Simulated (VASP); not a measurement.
# PbSe (Clausthalite): the relaxed cell at several levels, part 2 of 3

How close do the usual functionals, with and without dispersion, come to the cell of PbSe (Clausthalite)? LASPH is on for some levels and off for others; the table marks which. The start is a cell from a database of measured crystal structures.

VASP 6.6.1, plane waves and PAW; the level of theory is named at each step.

So far. Step 2 (Relaxation with LDA): It ends with forces that vanish by symmetry and a pressure of -0.02 GPa. The volume lies -3.8 % from that of the database's start, which holds the thermal and zero-point expansion of its experiment. LDA is known to overbind. The conventional cell has a = 6.042 Å.

## Step 3: Relaxation with PBE

This step: PBE; plane waves and PAW (Pb_d, Se) (VASP 6.6.1).

PBE, the usual starting point, adds the gradient of the density.

INCAR

```
SYSTEM = PbSe
PREC = Accurate
ENCUT = 520
EDIFF = 1E-06
NELM = 100
ISMEAR = -1
SIGMA = 0.05
LREAL = .FALSE.
ALGO = Normal
GGA = PE
NBANDS = 16
LORBIT = 11
LWAVE = .FALSE.
LCHARG = .FALSE.
KPAR = 2
IBRION = 2
NSW = 60
ISIF = 3
EDIFFG = -0.01
```

POSCAR

```
PbSe
1.0
    0.0000000000      3.0606500000      3.0606500000
    3.0606500000      0.0000000000      3.0606500000
    3.0606500000      3.0606500000      0.0000000000
Pb Se
1 1
Direct
    0.0000000000      0.0000000000      0.0000000000
    0.5000000000      0.5000000000      0.5000000000
```

KPOINTS

```
Automatic mesh
0
Gamma
6 6 6
0 0 0
```

PAW data sets: Pb_d and Se (PBE family, release 64).

Started as:

```sh
mpirun -np 2 vasp_std
```

The log of the run:

```text
[banner, memory and clock lines left out]
running    2 mpi-ranks, on    1 nodes
 distrk:  each k-point on    1 cores,    2 groups
 distr:  one band on    1 cores,    1 groups

 POSCAR found type information on POSCAR PbSe
 POSCAR found :  2 types and       2 ions
 LDA part: xc-table for (Slater+PW92), standard interpolation
 POSCAR, INCAR and KPOINTS ok, starting setup
 FFT: planning ... GRIDC
 FFT: planning ... GRID_SOFT
 FFT: planning ... GRID
 WAVECAR not read
 entering main loop
       N       E                     dE             d eps       ncg     rms          rms(c)
DAV:   1     0.150521995112E+03    0.15052E+03   -0.97100E+03   512   0.129E+03
DAV:   2     0.215114551659E+01   -0.14837E+03   -0.14418E+03   552   0.329E+02
DAV:   3    -0.823501915543E+01   -0.10386E+02   -0.10349E+02   664   0.865E+01
DAV:   4    -0.845894381301E+01   -0.22392E+00   -0.22387E+00   640   0.153E+01
DAV:   5    -0.846773762756E+01   -0.87938E-02   -0.87937E-02   736   0.274E+00    0.277E+00
DAV:   6    -0.818322681196E+01    0.28451E+00   -0.74492E-01   792   0.609E+00    0.158E+00
DAV:   7    -0.817847286239E+01    0.47539E-02   -0.11882E-01   616   0.175E+00    0.866E-01
DAV:   8    -0.818180438341E+01   -0.33315E-02   -0.13163E-02   624   0.129E+00    0.170E-01
DAV:   9    -0.818136224164E+01    0.44214E-03   -0.27623E-03   792   0.526E-01    0.520E-02
DAV:  10    -0.818143252629E+01   -0.70285E-04   -0.21571E-04   632   0.896E-02    0.173E-02
DAV:  11    -0.818143906376E+01   -0.65375E-05   -0.47587E-05   712   0.731E-02    0.683E-03
DAV:  12    -0.818143911775E+01   -0.53998E-07   -0.24843E-06   632   0.124E-02
   1 F= -.81814391E+01 E0= -.81810672E+01  d E =-.818144E+01
 curvature:   0.00 expect dE= 0.000E+00 dE for cont linesearch  0.000E+00
 trial: gam= 0.00000 g(F)=  0.149E-59 g(S)=  0.511E-01 ort = 0.000E+00 (trialstep = 0.100E+01)
 search vector abs. value=  0.511E-01
 bond charge predicted
       N       E                     dE             d eps       ncg     rms          rms(c)
DAV:   1    -0.883912761511E+01   -0.65769E+00   -0.20982E+01   632   0.796E+01    0.423E+00
DAV:   2    -0.829681709933E+01    0.54231E+00   -0.11005E+00   664   0.169E+01    0.161E+00
DAV:   3    -0.819798395981E+01    0.98833E-01   -0.42281E-01   656   0.997E+00    0.281E-01
DAV:   4    -0.819856373002E+01   -0.57977E-03   -0.96282E-03   552   0.988E-01    0.122E-01
DAV:   5    -0.819859503080E+01   -0.31301E-04   -0.22105E-03   680   0.623E-01    0.520E-02
DAV:   6    -0.819853446693E+01    0.60564E-04   -0.30859E-04   672   0.303E-01    0.890E-03
DAV:   7    -0.819853582837E+01   -0.13614E-05   -0.57165E-06   632   0.240E-02    0.403E-03
DAV:   8    -0.819853883786E+01   -0.30095E-05   -0.27093E-06   608   0.166E-02    0.131E-03
DAV:   9    -0.819853887842E+01   -0.40561E-07   -0.39311E-07   408   0.935E-03
   2 F= -.81985389E+01 E0= -.81984488E+01  d E =-.170998E-01
 trial-energy change:   -0.017100  1 .order   -0.018000   -0.051100    0.015100
 step:   0.7569(harm=  0.7719)  dis= 0.00000  next Energy=    -8.200387 (dE=-0.189E-01)
 bond charge predicted
       N       E                     dE             d eps       ncg     rms          rms(c)
DAV:   1    -0.823912178815E+01   -0.40583E-01   -0.11683E+00   632   0.172E+01    0.105E+00
DAV:   2    -0.820575066547E+01    0.33371E-01   -0.64323E-02   664   0.424E+00    0.387E-01
DAV:   3    -0.820026344195E+01    0.54872E-02   -0.23591E-02   664   0.237E+00    0.752E-02
DAV:   4    -0.820034222859E+01   -0.78787E-04   -0.55978E-04   544   0.223E-01    0.274E-02
DAV:   5    -0.820035194739E+01   -0.97188E-05   -0.70926E-05   704   0.108E-01    0.135E-02
DAV:   6    -0.820035352304E+01   -0.15757E-05   -0.59874E-06   616   0.335E-02    0.198E-03
DAV:   7    -0.820035258186E+01    0.94118E-06   -0.39450E-07   352   0.663E-03
   3 F= -.82003526E+01 E0= -.82002267E+01  d E =-.189135E-01
 curvature:  -0.38 expect dE=-0.152E-05 dE for cont linesearch -0.152E-05
 trial: gam=-0.00871 g(F)=  0.140E-59 g(S)=  0.394E-05 ort = 0.449E-03 (trialstep = 0.951E+00)
 search vector abs. value=  0.404E-09
 reached required accuracy - stopping structural energy minimisation
```

Wall time 16 s (2 MPI ranks of Intel Xeon Platinum 8488C (Sapphire Rapids), shared host); peak memory 0.36 GiB.

Parts of OUTCAR (step 3):

```text
The static configuration has the point symmetry O_h .

 Found     16 irreducible k-points:

   NELECT =      20.0000    total number of electrons

 E-fermi :   4.6985

 k-point     1 :       0.0000    0.0000    0.0000
  band No.  band energies     occupation
    ...
      6      -8.7046      2.00000
      7      -1.8600      2.00000
      8       2.8388      2.00000
      9       2.8388      2.00000
     10       2.8388      2.00000
     11       9.1244      0.00000
     12       9.1244      0.00000
     13       9.1244      0.00000
     14      11.1283      0.00000
     15      11.1283      0.00000
    ...

 k-point     2 :       0.1667    0.0000    0.0000
  band No.  band energies     occupation
    ...
      6      -8.5146      2.00000
      7      -2.4205      2.00000
      8       2.9061      2.00000
      9       2.9061      2.00000
     10       3.2137      2.00000
     11       7.6273      0.00000
     12       8.1570      0.00000
     13       8.1570      0.00000
     14      10.9215      0.00000
     15      11.6832      0.00000
    ...

  Total        0.0073812      0.0073812      0.0073812      0.0000000      0.0000000     -0.0000000
  in kB        0.1970284      0.1970284      0.1970284      0.0000000      0.0000000     -0.0000000
  external PRESSURE =       0.1970284 kB  Pullay stress =       0.0000000 kB

  energy-cutoff  :      520.00
  volume of cell :       60.02
      direct lattice vectors                 reciprocal lattice vectors
     0.000000000  3.107606728  3.107606728    -0.160895520  0.160895520  0.160895520
     3.107606728  0.000000000  3.107606728     0.160895520 -0.160895520  0.160895520
     3.107606728  3.107606728 -0.000000000     0.160895520  0.160895520 -0.160895520

 POSITION                                       TOTAL-FORCE (eV/Angst)
 -----------------------------------------------------------------------------------
      0.00000      0.00000      0.00000        -0.000000      0.000000     -0.000000
      3.10761      3.10761      3.10761         0.000000     -0.000000      0.000000
 -----------------------------------------------------------------------------------
    total drift:                                0.000000     -0.000000     -0.000000

  FREE ENERGIE OF THE ION-ELECTRON SYSTEM (eV)
  ---------------------------------------------------
  free  energy   TOTEN  =        -8.2003525819 eV

  energy  without entropy=       -8.2001008657  energy(sigma->0) =       -8.20022672

 total charge
# of ion       s       p       d       tot
------------------------------------------
    1        1.477   0.512   9.837  11.826
    2        1.466   2.321   0.015   3.801
--------------------------------------------------
tot          2.942   2.833   9.852  15.627

[... 8 parts as in an earlier step ...]

[... 5 further parts left out ...]
```

The steps of the relaxation:

| step | energy less that of the first step (eV) | largest force (eV/Å) | pressure (GPa) | volume (Å³) |
| --- | --- | --- | --- | --- |
| 1 | 0.0000 | 0.0000 | 2.35 | 57.34 |
| 2 | -0.0171 | 0.0000 | -0.65 | 60.90 |
| 3 | -0.0189 | 0.0000 | 0.02 | 60.02 |

| conventional cell, symmetrised | before | after | change |
| --- | --- | --- | --- |
| a (Å) | 6.121 | 6.215 | +1.5 % |
| b (Å) | 6.121 | 6.215 | +1.5 % |
| c (Å) | 6.121 | 6.215 | +1.5 % |
| volume (Å³/atom) | 28.67 | 30.01 | +4.7 % |

Final coordinates:

```
Pb Se
1.0
     0.00000    3.10761    3.10761
     3.10761    0.00000    3.10761
     3.10761    3.10761    0.00000
Pb Se
1 1
Direct
  0.00000 0.00000 0.00000
  0.50000 0.50000 0.50000
```

Numbers from this step:

```yaml
free_energy_toten: -8.200 eV
energy_at_zero_smearing: -8.200 eV
fermi_energy: 4.699 eV
pressure: 0.01970 GPa
scf_cycles_over_all_ionic_steps: 28
gap_on_the_k_mesh: 0.4356 eV
least_direct_gap_on_the_k_mesh: 0.4356 eV
```

It ends at 30.01 Å³/atom, +4.7 % from the start, with 0.02 GPa left. The conventional cell has a = 6.215 Å.

## Step 4: Relaxation with r2SCAN + rVV10

This step: r2SCAN with rVV10; plane waves and PAW (Pb_d, Se) (VASP 6.6.1).

r2SCAN adds the kinetic-energy density, costs more than a GGA and is run with LASPH. LUSE_VDW switches on a nonlocal correlation term for dispersion.

INCAR, as its differences from that of step 3:

```diff
@@ -9,3 +9,8 @@
 ALGO = Normal
-GGA = PE
+METAGGA = R2SCAN
+LUSE_VDW = .TRUE.
+IVDW_NL = 2
+BPARAM = 11.95
+CPARAM = 0.0093
+LASPH = .TRUE.
 NBANDS = 16
```

POSCAR is that of step 3.

KPOINTS is that of step 3.

Started as:

```sh
mpirun -np 2 vasp_std
```

The log of the run:

```text
[banner, memory and clock lines left out]
running    2 mpi-ranks, on    1 nodes
[...]
|                                                                             |
|               ----> ADVICE to this user running VASP <----                  |
|                                                                             |
|     You have switched on vdW-DFT.                                           |
|     This routine was written and supplied by Jiri Klimes. We recommend      |
|     that you carefully read and cite the following publications:            |
|       J. Klimes, D.R. Bowler, A. Michelides                                 |
|          J. Phys.: Cond Matt. 22 022201 (2010)                              |
|       J. Klimes, D.R. Bowler, A. Michelides                                 |
|          Phys. Rev. B. 83, 195131 (2011)                                    |
|     and references therein.                                                 |
|                                                                             |

[...]
DAV:   2    -0.714163826553E+02    0.37054E-02   -0.77041E-03   664   0.149E+00    0.135E-01
Total rVV10 correction in eV:      0.5219245    22.7561794
Total rVV10 correction in eV:      0.5219245    22.7561794
DAV:   3    -0.714158079271E+02    0.57473E-03   -0.25349E-03   640   0.838E-01    0.263E-02
Total rVV10 correction in eV:      0.5218784    22.7561794
Total rVV10 correction in eV:      0.5218784    22.7561794
DAV:   4    -0.714158223799E+02   -0.14453E-04   -0.55854E-05   560   0.657E-02    0.194E-02
Total rVV10 correction in eV:      0.5217819    22.7561794
Total rVV10 correction in eV:      0.5217819    22.7561794
DAV:   5    -0.714158323465E+02   -0.99666E-05   -0.17379E-05   584   0.392E-02    0.446E-03
Total rVV10 correction in eV:      0.5217870    22.7561794
Total rVV10 correction in eV:      0.5217870    22.7561794
DAV:   6    -0.714158317717E+02    0.57480E-06   -0.22570E-06   552   0.150E-02
Total rVV10 correction in eV:      0.5217668    22.7561794
Total rVV10 correction in eV:      0.5217668    22.7561794
Total rVV10 correction in eV:      0.5217767    22.7561794
Total rVV10 correction in eV:      0.5217767    22.7561794
   3 F= -.71415832E+02 E0= -.71415794E+02  d E =-.143323E-02
[...]
reached required accuracy - stopping structural energy minimisation
```

Run time: 3.1 min. Hardware: 2 MPI ranks; peak memory 0.64 GiB.

OUTCAR, selected parts (step 4):

```text
  Total       -0.0052178     -0.0052178     -0.0052178      0.0000000      0.0000000     -0.0000000
  in kB       -0.1440443     -0.1440443     -0.1440443      0.0000000      0.0000000     -0.0000000
  external PRESSURE =      -0.1440443 kB  Pullay stress =       0.0000000 kB

 POSITION                                       TOTAL-FORCE (eV/Angst)
 -----------------------------------------------------------------------------------
      0.00000      0.00000      0.00000         0.000000      0.000000      0.000000
      3.07297      3.07297      3.07297        -0.000000      0.000000     -0.000000
 -----------------------------------------------------------------------------------
    total drift:                                0.000000     -0.000000     -0.000000

  FREE ENERGIE OF THE ION-ELECTRON SYSTEM (eV)
  ---------------------------------------------------
  free  energy   TOTEN  =       -71.4158317717 eV

  energy  without entropy=      -71.4157556384  energy(sigma->0) =      -71.41579371

[... 2 parts as in an earlier step ...]

[... 2 further parts left out ...]
[key lines of the parts left out:]
E-fermi :   5.0345
```

The PAW data sets were made with PBE, which is usual practice but a small mismatch for other functionals.

Relaxation path:

| step | energy less that of the first step (eV) | largest force (eV/Å) | pressure (GPa) | volume (Å³) |
| --- | --- | --- | --- | --- |
| 1 | 0.0000 | 0.0000 | 0.66 | 57.34 |
| 2 | -0.0012 | 0.0000 | -0.28 | 58.33 |
| 3 | -0.0014 | 0.0000 | -0.01 | 58.04 |

| conventional cell, symmetrised | before | after | change |
| --- | --- | --- | --- |
| a (Å) | 6.121 | 6.146 | +0.4 % |
| b (Å) | 6.121 | 6.146 | +0.4 % |
| c (Å) | 6.121 | 6.146 | +0.4 % |
| volume (Å³/atom) | 28.67 | 29.02 | +1.2 % |

Final coordinates:

```cif
data_structure
_symmetry_space_group_name_H-M 'P 1'
_symmetry_Int_Tables_number 1
_cell_length_a 4.3458
_cell_length_b 4.3458
_cell_length_c 4.3458
_cell_angle_alpha 60.000
_cell_angle_beta 60.000
_cell_angle_gamma 60.000
_cell_volume 58.04
loop_
_atom_site_label
_atom_site_type_symbol
_atom_site_fract_x
_atom_site_fract_y
_atom_site_fract_z
_atom_site_occupancy
Pb1 Pb 0.00000 0.00000 0.00000 1
Se2 Se 0.50000 0.50000 0.50000 1
```

It ends at 29.02 Å³/atom, +1.2 % from the start, with -0.01 GPa left. The conventional cell has a = 6.146 Å.

## Step 5: Relaxation with optB86b-vdW

This step: optB86b-vdW; plane waves and PAW (Pb_d, Se) (VASP 6.6.1).

optB86b-vdW pairs nonlocal correlation with a less repulsive exchange of B86b form.

INCAR, as its differences from that of step 4:

```diff
@@ -9,7 +9,7 @@
 ALGO = Normal
-METAGGA = R2SCAN
+GGA = MK
+AGGAC = 0
 LUSE_VDW = .TRUE.
-IVDW_NL = 2
-BPARAM = 11.95
-CPARAM = 0.0093
+PARAM1 = 0.1234
+PARAM2 = 1
 LASPH = .TRUE.
```

POSCAR is that of step 4.

KPOINTS is that of step 4.

Started as:

```sh
mpirun -np 2 vasp_std
```

The log of the run:

```text
[banner, memory and clock lines left out]
running    2 mpi-ranks, on    1 nodes
[...]
[... a notice as in an earlier step ...]

 [... a notice as in an earlier step ...]

 LDA part: xc-table for (Slater+PW92), standard interpolation
 POSCAR, INCAR and KPOINTS ok, starting setup
[...]
entering main loop
       N       E                     dE             d eps       ncg     rms          rms(c)
DAV:   1     0.155324490920E+03    0.15532E+03   -0.97080E+03   512   0.129E+03
DAV:   2     0.676975575051E+01   -0.14855E+03   -0.14436E+03   552   0.329E+02
DAV:   3    -0.361812850921E+01   -0.10388E+02   -0.10350E+02   672   0.864E+01
DAV:   4    -0.384168100715E+01   -0.22355E+00   -0.22350E+00   648   0.153E+01
[...]
DAV:  10    -0.356139244250E+01   -0.69513E-04   -0.21456E-04   616   0.925E-02    0.161E-02
DAV:  11    -0.356139944787E+01   -0.70054E-05   -0.39244E-05   712   0.668E-02    0.673E-03
DAV:  12    -0.356139947298E+01   -0.25111E-07   -0.18705E-06   608   0.119E-02
[...]
DAV:   5    -0.356393797562E+01   -0.42129E-05   -0.30759E-04   696   0.242E-01    0.217E-02
DAV:   6    -0.356393037859E+01    0.75970E-05   -0.39424E-05   664   0.107E-01    0.331E-03
DAV:   7    -0.356393101086E+01   -0.63227E-06   -0.16251E-06   584   0.168E-02
   2 F= -.35639310E+01 E0= -.35637087E+01  d E =-.253154E-02
 trial-energy change:   -0.002532  1 .order   -0.002442   -0.007832    0.002949
 step:   0.7362(harm=  0.7265)  dis= 0.00000  next Energy=    -3.564318 (dE=-0.292E-02)
[...]
N       E                     dE             d eps       ncg     rms          rms(c)
DAV:   1    -0.357147880850E+01   -0.75484E-02   -0.21616E-01   640   0.756E+00    0.454E-01
DAV:   2    -0.356527587005E+01    0.62029E-02   -0.12131E-02   664   0.186E+00    0.166E-01
DAV:   3    -0.356426849454E+01    0.10074E-02   -0.43663E-03   664   0.103E+00    0.311E-02
DAV:   4    -0.356428324757E+01   -0.14753E-04   -0.10664E-04   528   0.102E-01    0.113E-02
DAV:   5    -0.356428519051E+01   -0.19429E-05   -0.15301E-05   704   0.524E-02    0.549E-03
DAV:   6    -0.356428511527E+01    0.75245E-07   -0.11520E-06   328   0.174E-02
   3 F= -.35642851E+01 E0= -.35640287E+01  d E =-.288564E-02
[...]
reached required accuracy - stopping structural energy minimisation
```

It took 2.2 min on 2 MPI ranks; peak memory 0.76 GiB.

From OUTCAR (step 5):

```text
  Total        0.0016188      0.0016188      0.0016188     -0.0000000      0.0000000      0.0000000
  in kB        0.0444470      0.0444470      0.0444470     -0.0000000      0.0000000      0.0000000
  external PRESSURE =       0.0444470 kB  Pullay stress =       0.0000000 kB

 POSITION                                       TOTAL-FORCE (eV/Angst)
 -----------------------------------------------------------------------------------
      0.00000      0.00000      0.00000         0.000000     -0.000000      0.000000
      3.07853      3.07853      3.07853        -0.000000      0.000000     -0.000000
 -----------------------------------------------------------------------------------
    total drift:                                0.000000     -0.000000     -0.000000

  FREE ENERGIE OF THE ION-ELECTRON SYSTEM (eV)
  ---------------------------------------------------
  free  energy   TOTEN  =        -3.5642851153 eV

  energy  without entropy=       -3.5637722723  energy(sigma->0) =       -3.56402869

[... 2 parts as in an earlier step ...]

[... 2 further parts left out ...]
[key lines of the parts left out:]
E-fermi :   4.8952
```

Relaxation path:

| step | energy less that of the first step (eV) | largest force (eV/Å) | pressure (GPa) | volume (Å³) |
| --- | --- | --- | --- | --- |
| 1 | 0.0000 | 0.0000 | 0.92 | 57.34 |
| 2 | -0.0025 | 0.0000 | -0.34 | 58.72 |
| 3 | -0.0029 | 0.0000 | 0.00 | 58.35 |

| conventional cell, symmetrised | before | after | change |
| --- | --- | --- | --- |
| a (Å) | 6.121 | 6.157 | +0.6 % |
| b (Å) | 6.121 | 6.157 | +0.6 % |
| c (Å) | 6.121 | 6.157 | +0.6 % |
| volume (Å³/atom) | 28.67 | 29.18 | +1.8 % |

The relaxed structure:

```xyz
2
Lattice="0.0000 3.0785 3.0785 3.0785 0.0000 3.0785 3.0785 3.0785 0.0000" Properties=species:S:1:pos:R:3 pbc="T T T"
Pb    0.0000    0.0000    0.0000
Se    3.0785    3.0785    3.0785
```

It ends at 29.18 Å³/atom, +1.8 % from the start, with 0.00 GPa left. The conventional cell has a = 6.157 Å.

(Continued in part 3 of 3.)

[Lines on the potential files, build, host, timing and source positions are cut from VASP's logs without a mark.]

[Logs are printed without paths, hosts, clocks, repeated set-up lines and the standing remarks that a program may print on its own settings, such as how far it seeks lower states.]

[Hosts, paths, dates, database ids (printed as entryN), source tags and the programs' standing remarks are cut or masked in the printed files.]

[A measured line is paired with the nearest computed mode of its activity, which favours agreement.]

[In band tables of VASP the shares of atoms and orbitals are scaled to a sum of 1 inside the atoms' spheres.]
